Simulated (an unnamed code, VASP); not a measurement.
**CsBr: VASP beside the unnamed code**

Aim: how closely do two programs agree when they are given the same cell, functional and k mesh? The cell is taken from a series of runs on this material, whose earlier steps may have relaxed, scaled, displaced or heated it; both programs get it as it stands.

Main program and level: unnamed code; plane waves, with VASP 6.6.1 beside it; PBEsol with D3(BJ).

### 1. Starting point

The structure is cubic, space group Pm-3m (No. 221). The conventional cell has a = 4.286 Å, b = 4.286 Å, c = 4.286 Å, α = 90.00°, β = 90.00°, γ = 90.00°. Nearest to Cs lie 8 Br at 3.71 Å. Br has 8 Cs at 3.71 Å nearest. Farther neighbours and most contacts between anions are not listed.

### 2. The unnamed code: relaxation of cell and atoms, PBEsol with D3(BJ)

The unnamed code runs on its default PAW (the set named soft_2) files.

The relaxed volume is the usual yardstick between codes: in a stiff, nearly cubic crystal its relative difference is about their pressure difference at one cell divided by the bulk modulus.

Contents of input.yaml:

```yaml
crystal:
  lattice:
    - [4.286, 0.0, 0.0]
    - [0.0, 4.286, 0.0]
    - [0.0, 0.0, 4.286]
  atoms:
    - { symbol: Cs, position: [0.0, 0.0, 0.0] }
    - { symbol: Br, position: [0.5, 0.5, 0.5] }
kpoints:
  mp_grid: { grid: [6, 6, 6] }
hamiltonian:
  xc: pbesol
  dispersion: d3bj
scf:
  occupations: { method: gaussian, width: 0.02 }
output:
  forces: true
  stress: true
  eigenvalues: true
relax:
  adjacent_minimum: "off"
  f_tol: 0.005
  max_steps: 60
  cell: { stress_tol: 0.03 }
```

Started as:

```sh
$ dft run input.yaml --threads 4 --pin off --max-ram 8192MiB --backend cpu --events-out ev --progress --plain --runs-dir out
```

Numbers of over 12 decimals in the logs are rounded to 6 here.

What it wrote:

```text
Engine: dft, x86_64-unknown-linux-gnu
Pseudopotentials: kind: paw
Pseudopotential: Cs, paw, valence charge 9, recommended cutoff 420 eV (normal), Cs.paw
Pseudopotential: Br, paw, valence charge 7, recommended cutoff 420 eV (normal), Br.paw
Functional definition: PBEsol
  exchange = pbesol_x
  correlation = pbesol_c
Crystal: 2 atoms, lattice volume = 78.733 Å³
Basis set: ecut = 420 eV, 1551 PW (Γ), exchange–correlation on 60×60×60 points (8 copies of the dense FFT grid, shifted against one another)
Bands: 12, of which v1, the nominal top of the filled ones, is band 8 counted from 1 (7 counted from 0)
Symmetry: 48 space group operations
Space group: Pm-3m (ITA 221), of the structure as read, at distance tolerance 4.3e-5 Å
k-points: 20 of 216
Non-local potential: Cs, projectors of the file, l = 0: 3, l = 1: 2, l = 2: 2, l = 3: 2
Non-local potential: Br, projectors of the file, l = 0: 2, l = 1: 2, l = 2: 2
PAW form: soft (Blöchl's): semilocal exchange-correlation on the pseudo side does not see the compensation charge
PAW frozen core: Cs, regenerated for the run's functional, and the local potential with it (the file was generated under x = pbe(κ = 0.804, μ = 0.219515), c = pbe(β = 0.066725))
PAW frozen core: Br, regenerated for the run's functional, and the local potential with it (the file was generated under x = pbe(κ = 0.804, μ = 0.219515), c = pbe(β = 0.066725))
PAW one-centre angular grid: Cs, 194 points (default); XC on 64 Gauss nodes
PAW one-centre angular grid: Br, 110 points (default); XC on 64 Gauss nodes
Initial density: superposition of atomic densities (neutral atoms: chi_scale 0, normalization atom), corrected by the library's trained network
Initial wavefunctions: pseudopotential atomic-orbital guess
Functional: x = pbesol(κ = 0.804, μ = 0.123457), c = pbesol(β = 0.046)
SCF iter   1: F=—  HF=-8326.304992 eV  |F-HF|=—  |Δ(HF+E_count)|=         —  Δρ=1.85e-3  dr2=4.67e-3  ethr=1.77e-3  ⟨swp⟩=8.1  Hψ=1737  notcnv=0
preconditioner: auto → Resta (q_TF=auto, 2.092 Å⁻¹)  ε∞=2.8  [insulator: Δε(μ)=4.307 eV  Ē_g=11.628 eV  σ=0.020 eV  W_gap=1.00  n_scr=18 (ndim 8)  ℏωp=15.7 eV  f_vac=0.000  D(μ)=0.00/eV (n_scr^D=0)  ε∞_Penn≈2.8]
SCF iter   2: F=—  HF=-8326.304681 eV  |F-HF|=—  |Δ(HF+E_count)|=   3.11e-4  Δρ=9.30e-4  dr2=9.23e-4  ethr=2.92e-5  ⟨swp⟩=2.3  Hψ=603  notcnv=0
SCF iter   3: F=—  HF=-8326.304929 eV  |F-HF|=—  |Δ(HF+E_count)|=   2.48e-4  Δρ=2.36e-4  dr2=4.50e-5  ethr=5.77e-6  ⟨swp⟩=2.0  Hψ=402  notcnv=0
SCF iter   4: F=—  HF=-8326.304982 eV  |F-HF|=—  |Δ(HF+E_count)|=   5.29e-5  Δρ=2.67e-5  dr2=2.94e-7  ethr=2.81e-7  ⟨swp⟩=2.0  Hψ=374  notcnv=0
iter 5 did not close the SCF: its close was put off for the readings that it lacked (scf_convergence_deferred on its scf_iter line)
SCF iter   5: F=-8326.304983 eV  HF=-8326.304983 eV  |F-HF|=2.99e-8  |Δ(HF+E_count)|=   7.55e-7  Δρ=4.70e-6  dr2=1.74e-8  ethr=1.84e-9  ⟨swp⟩=2.1  Hψ=402  notcnv=0
SCF iter   6: F=-8326.304983 eV  HF=-8326.304983 eV  |F-HF|=7.33e-10  |Δ(HF+E_count)|=   3.40e-8  Δρ=8.78e-7  dr2=3.87e-10  ethr=1.09e-10  ⟨swp⟩=3.4  Hψ=1064  notcnv=0
SCF 1 converged in 6 iterations: F = -8326.304983 eV  dr2 = 3.87e-10
  greatest PAW one-centre occupation: 0.926 electrons in one spin orbital (limit 2), on the Cs atom at site 0 (counted from 0), in its partial waves of l = 0
relax step   1: F+E_penalty+E_count = -8326.30498261 eV  Δ(F+E_penalty+E_count) = +0.000e0 eV  max|allowed force component| = 5.095e-29 eV/Å  Δτ_max = 0.0000 Å  P = -1.464 GPa  Ω = 78.733 Å³  (6 SCF iters, dr2 threshold 1.00e-7 eV, accepted)
[...]
relax step   2: F+E_penalty+E_count = -8326.32827202 eV  Δ(F+E_penalty+E_count) = -2.329e-2 eV  max|allowed force component| = 1.183e-30 eV/Å  Δτ_max = 0.0000 Å  P = -0.975 GPa  Ω = 75.716 Å³  energy of the carried Pulay correction = +1.153e-4 eV  (4 SCF iters, dr2 threshold 2.00e-7 eV, accepted)
[...]
relax step   3: F+E_penalty+E_count = -8326.34147515 eV  Δ(F+E_penalty+E_count) = -1.320e-2 eV  max|allowed force component| = 3.369e-31 eV/Å  Δτ_max = 0.0000 Å  P = +0.302 GPa  Ω = 70.343 Å³  energy of the carried Pulay correction = +3.321e-4 eV  (5 SCF iters, dr2 threshold 2.00e-7 eV, accepted)
[...]
relax step   4: F+E_penalty+E_count = -8326.34239198 eV  Δ(F+E_penalty+E_count) = -9.168e-4 eV  max|allowed force component| = 7.912e-31 eV/Å  Δτ_max = 0.0000 Å  P = -0.038 GPa  Ω = 71.544 Å³  energy of the carried Pulay correction = +2.823e-4 eV  (4 SCF iters, dr2 threshold 2.00e-7 eV, accepted)
[...]
relax step   5: F+E_penalty+E_count = -8326.34241453 eV  Δ(F+E_penalty+E_count) = -2.255e-5 eV  max|allowed force component| = 1.039e-30 eV/Å  Δτ_max = 0.0000 Å  P = -0.002 GPa  Ω = 71.410 Å³  energy of the carried Pulay correction = +2.878e-4 eV  (4 SCF iters, dr2 threshold 3.69e-9 eV, accepted)
[...]
relax step   6: F+E_penalty+E_count = -8326.34206440 eV  Δ(F+E_penalty+E_count) = +3.501e-4 eV  max|allowed force component| = 1.857e-30 eV/Å  Δτ_max = 0.0000 Å  P = +0.000 GPa  Ω = 71.410 Å³  stress off target by 2.33e-4 GPa  SCF on the basis re-selected at this cell (its energy is not comparable with the rows above)  (5 SCF iters)
basis re-selected at this cell: Δ(F+E_penalty+E_count) = +3.501e-4 eV, ΔP = +0.002 GPa vs the last step (what re-selecting the basis moved, of the pressure what is left beyond the Pulay correction that the steps carried, after the strain that the cell walked since its last selection, with what the two solves' SCF thresholds leave and, on support functions, any second-order correction that the steps lacked; it is no m [...]
SCF converged after 5 iterations
Free energy (F): -8326.342064 eV
Harris-Foulkes:  -8326.342064 eV  (|F-HF|=1.82e-12)
Internal energy: -8326.342064 eV  (E = F + TS)
E sigma→0 (E₀):  -8326.342064 eV
Fermi energy:    6.201124 eV
--- Per-component energies (eV) ---
  E_band       = -44.635641
  E_kinetic    = 277.925224
  E_local      = -377.316988  (includes V_loc(G=0)·N_el)
  E_nonlocal   = 101.816520
  E_hartree    = 109.333166
  E_xc         = -436.022983
  E_vxc        = -232.369180  (∫ρ·V_xc dr)
  E_paw        = -7186.329217  (= ΣΔE_a)
  E_vpaw       = -33.357533  (= ΣTr[D̂ρ^β])
  E_aug_tail   = -0.000001  (compensation charges beyond the density's cutoff)
  E_ewald      = -815.455179
  E_disp       = -0.529035  (pairwise vdW)
  E_core_change = 0.236430  (= ΣΔE_core)
  E_smearing   = -0.000000  (= −TS)
  E_closure    = -0.000000  (closes the sum)
  Σ components = -8326.342064   (vs F -8326.342064, Δ=0.00e0)
--- Forces (eV/Å), atoms counted from 1 ---
  atom   1  Cs    -0.00000000    -0.00000000    -0.00000000
  atom   2  Br     0.00000000    -0.00000000     0.00000000
  max |Σ_I F_I| component: 3.65e-30 eV/Å
--- Stress (GPa, compression-positive) ---
        0.000233      -0.000000      -0.000000
       -0.000000       0.000233       0.000000
       -0.000000       0.000000       0.000233
  P = ⅓ Tr σ = 0.0002 GPa (0.002 kbar)
--- Band table (eV; the first three rows and the last of 20) ---
  k-point 0: bands = [... 4 lower, -2.3061, 3.8772, 3.8772, 3.8772, 8.5251, 8.5251, 8.5869, 13.2706]
  k-point 1: bands = [... 4 lower, -2.2672, 3.3702, 3.8012, 3.8012, 8.7199, 9.2269, 9.3388, 13.0778]
  k-point 2: bands = [... 4 lower, -2.1864, 2.5911, 3.6433, 3.6433, 9.2495, 10.7407, 10.9243, 12.6491]
  k-point 19: bands = [... 4 lower, -2.8280, 2.3828, 2.3828, 2.3828, 12.6063, 12.6063, 12.6063, 13.3696]
--- Relaxed structure (5 steps of the walk, 5 accepted, 1 SCFs on fresh bases) ---
  F+E_penalty+E_count = -8326.34206440 eV   max|allowed force component| = 1.857e-30 eV/Å   (the final SCF, on the basis selected at the relaxed cell)
  cell:  # Å, volume = 71.4103 Å³
    - [4.148779, 0, 0]
    - [0, 4.148779, 0]
    - [0, 0, 4.148779]
  atoms:
    - { symbol: Cs, position: [0, 0, 0] }
    - { symbol: Br, position: [0.5, 0.5, 0.5] }
```

The job ended after 2.1 s (4 threads of Intel Xeon 6975P-C (Granite Rapids), shared host; peak memory 0.44 GiB).

### 3. VASP: relaxation of cell and atoms, PBEsol with D3(BJ)

The same cell, functional, mesh and smearing now go to VASP, with its own data sets.

Lines of VASP's logs that name or quote its potential files are left out.

Contents of INCAR:

```
SYSTEM = CsBr
ALGO = Normal
EDIFF = 1E-7
EDIFFG = -0.005
ENCUT = 600
GGA = PS
IBRION = 2
ISIF = 3
ISMEAR = 0
IVDW = 12
LASPH = .True.
LCHARG = .False.
LREAL = .False.
LWAVE = .False.
NELM = 60
NSW = 80
PREC = Accurate
SIGMA = 0.02
```

Contents of POSCAR:

```
CsBr
1.0
    4.2860000000      0.0000000000      0.0000000000
    0.0000000000      4.2860000000      0.0000000000
    0.0000000000      0.0000000000      4.2860000000
Cs Br
1 1
Direct
    0.0000000000      0.0000000000      0.0000000000
    0.5000000000      0.5000000000      0.5000000000
```

Contents of KPOINTS:

```
k-points
0
Gamma
  6 6 6
  0 0 0
```

PAW data sets: Cs_sv and Br (PBE family, release 64).

Started as:

```sh
$ mpirun -np 1 vasp_std > vasp.out
```

What it wrote:

```text
[banner, memory and clock lines left out]
POSCAR found type information on POSCAR CsBr
 POSCAR found :  2 types and       2 ions
|                                                                             |
|                                                                             |
|     You enforced a specific xc type in the INCAR file but a different       |
|     [... a line on the potential file left out ...]
|     I HOPE YOU KNOW WHAT YOU ARE DOING!                                     |
|                                                                             |

 LDA part: xc-table for (Slater+PW92), standard interpolation
 POSCAR, INCAR and KPOINTS ok, starting setup
 FFT: planning ... GRIDC
 FFT: planning ... GRID_SOFT
 FFT: planning ... GRID
 WAVECAR not read
 entering main loop
N       E                     dE             d eps       ncg     rms          rms(c)
DAV:   1     0.104654908583E+03    0.10465E+03   -0.72881E+03   480   0.127E+03
DAV:   2     0.114362579649E+01   -0.10351E+03   -0.98126E+02   724   0.193E+02
DAV:   3    -0.651665202203E+01   -0.76603E+01   -0.76413E+01   600   0.601E+01
DAV:   4    -0.659066072616E+01   -0.74009E-01   -0.73984E-01   560   0.701E+00
DAV:   5    -0.659131691557E+01   -0.65619E-03   -0.65609E-03   596   0.640E-01    0.168E+00
DAV:   6    -0.637973616690E+01    0.21158E+00   -0.31908E-01   536   0.293E+00    0.964E-01
DAV:   7    -0.634379344034E+01    0.35943E-01   -0.15715E-01   604   0.206E+00    0.517E-01
DAV:   8    -0.634474752838E+01   -0.95409E-03   -0.96565E-03   556   0.703E-01    0.863E-02
DAV:   9    -0.634495627108E+01   -0.20874E-03   -0.19960E-03   576   0.271E-01    0.667E-02
DAV:  10    -0.634497548956E+01   -0.19218E-04   -0.12297E-04   556   0.874E-02    0.148E-02
DAV:  11    -0.634497934761E+01   -0.38580E-05   -0.47718E-05   572   0.400E-02    0.516E-03
DAV:  12    -0.634497882669E+01    0.52092E-06   -0.76404E-06   572   0.175E-02    0.115E-03
DAV:  13    -0.634497882848E+01   -0.17891E-08   -0.23181E-07   528   0.378E-03
   1 F= -.68221276E+01 E0= -.68221276E+01  d E =-.682213E+01
[...]
2 F= -.68484563E+01 E0= -.68484563E+01  d E =-.263288E-01
[...]
3 F= -.68558830E+01 E0= -.68558830E+01  d E =-.337554E-01
       N       E                     dE             d eps       ncg     rms          rms(c)
DAV:   1    -0.633078542289E+01    0.77389E-03   -0.22100E-02   484   0.968E-01    0.155E-01
DAV:   2    -0.632984875654E+01    0.93667E-03   -0.13236E-03   488   0.220E-01    0.637E-02
DAV:   3    -0.632962721419E+01    0.22154E-03   -0.69226E-04   484   0.158E-01    0.259E-02
DAV:   4    -0.632962511888E+01    0.20953E-05   -0.19517E-05   504   0.296E-02    0.835E-03
DAV:   5    -0.632962538169E+01   -0.26282E-06   -0.22047E-06   560   0.970E-03    0.420E-03
DAV:   6    -0.632962562942E+01   -0.24773E-06   -0.13776E-07   332   0.269E-03    0.962E-04
DAV:   7    -0.632962565605E+01   -0.26635E-07   -0.29326E-08   252   0.120E-03
   4 F= -.68559272E+01 E0= -.68559272E+01  d E =-.337996E-01
[... lines that VASP prints between these steps are left out, but for these:]
 ZBRENT: extrapolating
 reached required accuracy - stopping structural energy minimisation
```

Hardware: 1 MPI rank of an x86-64 processor (model not recorded), shared host.

From OUTCAR (step 3):

```text
 ion  position               nearest neighbor table
   1  0.000  0.000  0.000-
   2  0.500  0.500  0.500-

----------------------------------------------------------------------------------------

  volume of cell :      78.7329

  direct lattice vectors                    reciprocal lattice vectors
     4.286000000  0.000000000  0.000000000     0.233317779  0.000000000  0.000000000
     0.000000000  4.286000000  0.000000000     0.000000000  0.233317779  0.000000000
     0.000000000  0.000000000  4.286000000     0.000000000  0.000000000  0.233317779

 Following reciprocal coordinates:
            Coordinates               Weight
  0.000000  0.000000  0.000000      1.000000
  0.166667  0.000000  0.000000      6.000000
  0.333333  0.000000  0.000000      6.000000
  0.500000  0.000000  0.000000      3.000000
  0.166667  0.166667  0.000000     12.000000
  0.333333  0.166667  0.000000     24.000000
  0.500000  0.166667  0.000000     12.000000
  0.333333  0.333333  0.000000     12.000000
  0.500000  0.333333  0.000000     12.000000
  0.500000  0.500000  0.000000      3.000000
  0.166667  0.166667  0.166667      8.000000
  0.333333  0.166667  0.166667     24.000000
  0.500000  0.166667  0.166667     12.000000
  0.333333  0.333333  0.166667     24.000000
  0.500000  0.333333  0.166667     24.000000
  0.500000  0.500000  0.166667      6.000000
  0.333333  0.333333  0.333333      8.000000
  0.500000  0.333333  0.333333     12.000000
  0.500000  0.500000  0.333333      6.000000
  0.500000  0.500000  0.500000      1.000000
[...]
1     -19.5243      2.00000
      2     -12.4368      2.00000
      3      -6.3130      2.00000
      4      -6.1227      2.00000
      5      -6.0225      2.00000
      6      -0.5909      2.00000
      7      -0.1063      2.00000
      8      -0.0054      2.00000
      9       5.3631      0.00000
     10       5.8962      0.00000
     11       5.9409      0.00000
     12       8.7026      0.00000

 k-point     6 :       0.3333    0.1667    0.0000
  band No.  band energies     occupation
      1     -19.4845      2.00000
      2     -12.4367      2.00000
      3      -6.5310      2.00000
      4      -6.1824      2.00000
      5      -5.9512      2.00000
      6      -1.0335      2.00000
      7      -0.2432      2.00000
      8      -0.0946      2.00000
      9       5.8233      0.00000
     10       6.6405      0.00000
     11       7.3253      0.00000
     12       8.4073      0.00000

 k-point     7 :       0.5000    0.1667    0.0000
  band No.  band energies     occupation
      1     -19.4643      2.00000
      2     -12.4382      2.00000
      3      -6.6302      2.00000
      4      -6.2113      2.00000
      5      -5.9143      2.00000
      6      -1.2263      2.00000
      7      -0.3095      2.00000
      8      -0.1433      2.00000
      9       6.0710      0.00000
     10       7.0765      0.00000
     11       7.7637      0.00000
     12       8.6442      0.00000

 k-point     8 :       0.3333    0.3333    0.0000
  band No.  band energies     occupation
      1     -19.4485      2.00000
      2     -12.3809      2.00000
      3      -6.7085      2.00000
      4      -6.5284      2.00000
      5      -5.8965      2.00000
      6      -0.8294      2.00000
      7      -0.4004      2.00000
      8      -0.0380      2.00000
      9       5.7261      0.00000
     10       6.2186      0.00000
     11       7.6946      0.00000
     12       8.4470      0.00000

------------------------ aborting loop because EDIFF is reached ----------------------------------------

 Edisp (eV)   -0.52630

 E8    (eV) :    -0.3854

  FORCE on cell =-STRESS in cart. coord.  units (eV):
  Direction    XX          YY          ZZ          XY          YZ          ZX
  --------------------------------------------------------------------------------------
  augment   -20.43990   -20.43990   -20.43990     0.00000     0.00000     0.00000
  -------------------------------------------------------------------------------------
  Total       0.00346     0.00346     0.00346     0.00000     0.00000     0.00000
  in kB       0.07726     0.07726     0.07726     0.00000     0.00000     0.00000
  external pressure =        0.08 kB  Pullay stress =        0.00 kB

 VOLUME and BASIS-vectors are now :
 -----------------------------------------------------------------------------
  energy-cutoff  :      600.00
  volume of cell :       71.73
      direct lattice vectors                 reciprocal lattice vectors
     4.155024822  0.000000000  0.000000000     0.240672449  0.000000000 -0.000000000
     0.000000000  4.155024822  0.000000000    -0.000000000  0.240672449  0.000000000
     0.000000000 -0.000000000  4.155024822    -0.000000000  0.000000000  0.240672449

 POSITION                                       TOTAL-FORCE (eV/Angst)
 -----------------------------------------------------------------------------------
      0.00000      0.00000      0.00000        -0.000000      0.000000      0.000000
      2.07751      2.07751      2.07751         0.000000     -0.000000      0.000000
 -----------------------------------------------------------------------------------
    total drift:                                0.000000      0.000000      0.000000

  FREE ENERGIE OF THE ION-ELECTRON SYSTEM (eV)
  ---------------------------------------------------
  free  energy   TOTEN  =        -6.8559272062 eV

  energy  without entropy=       -6.8559272062  energy(sigma->0) =       -6.85592721

 reached required accuracy - stopping structural energy minimisation

[... 12 further parts left out ...]
```

### 4. Differences

Known differences besides the potentials themselves: the cutoff is 420 eV in the unnamed code and 600 eV in VASP; the unnamed code makes its cores anew for this functional, VASP keeps those of its PBE data sets; the unnamed code adds a Pulay correction to the stress that steers its cell, VASP none. Total energies have different zeros and are not compared.

Compared:

```
                                         quantity  unnamed  VASP  difference
                                      volume (Å³)   71.41  71.73     -0.45 %
edge a after relaxation, in the typed setting (Å)   4.149  4.155     -0.15 %
```

### 5. Results

```yaml
difference_in_volume_relaxation_of_cell_and_atoms_pbesol_with_d3_bj: -0.45 %
```

The difference in volume is -0.45 % (relaxation of cell and atoms, PBEsol with D3(BJ)), within the 1.2 % picked in this series as the mark of a large difference, as far as the stopping tolerances let one tell. Such differences can come from data sets, numerical settings and the points named under the comparisons, not from the functional's error against experiment.

[Lines on the potential files, build, host, timing and source positions are cut from VASP's logs without a mark.]

[Logs are printed without paths, hosts, clocks, repeated set-up lines and the standing remarks that a program may print on its own settings, such as how far it seeks lower states.]

[Hosts, paths, dates, database ids (printed as entryN), source tags and the programs' standing remarks are cut or masked in the printed files.]

[VASP runs that did not converge can be left out without a line of their own.]
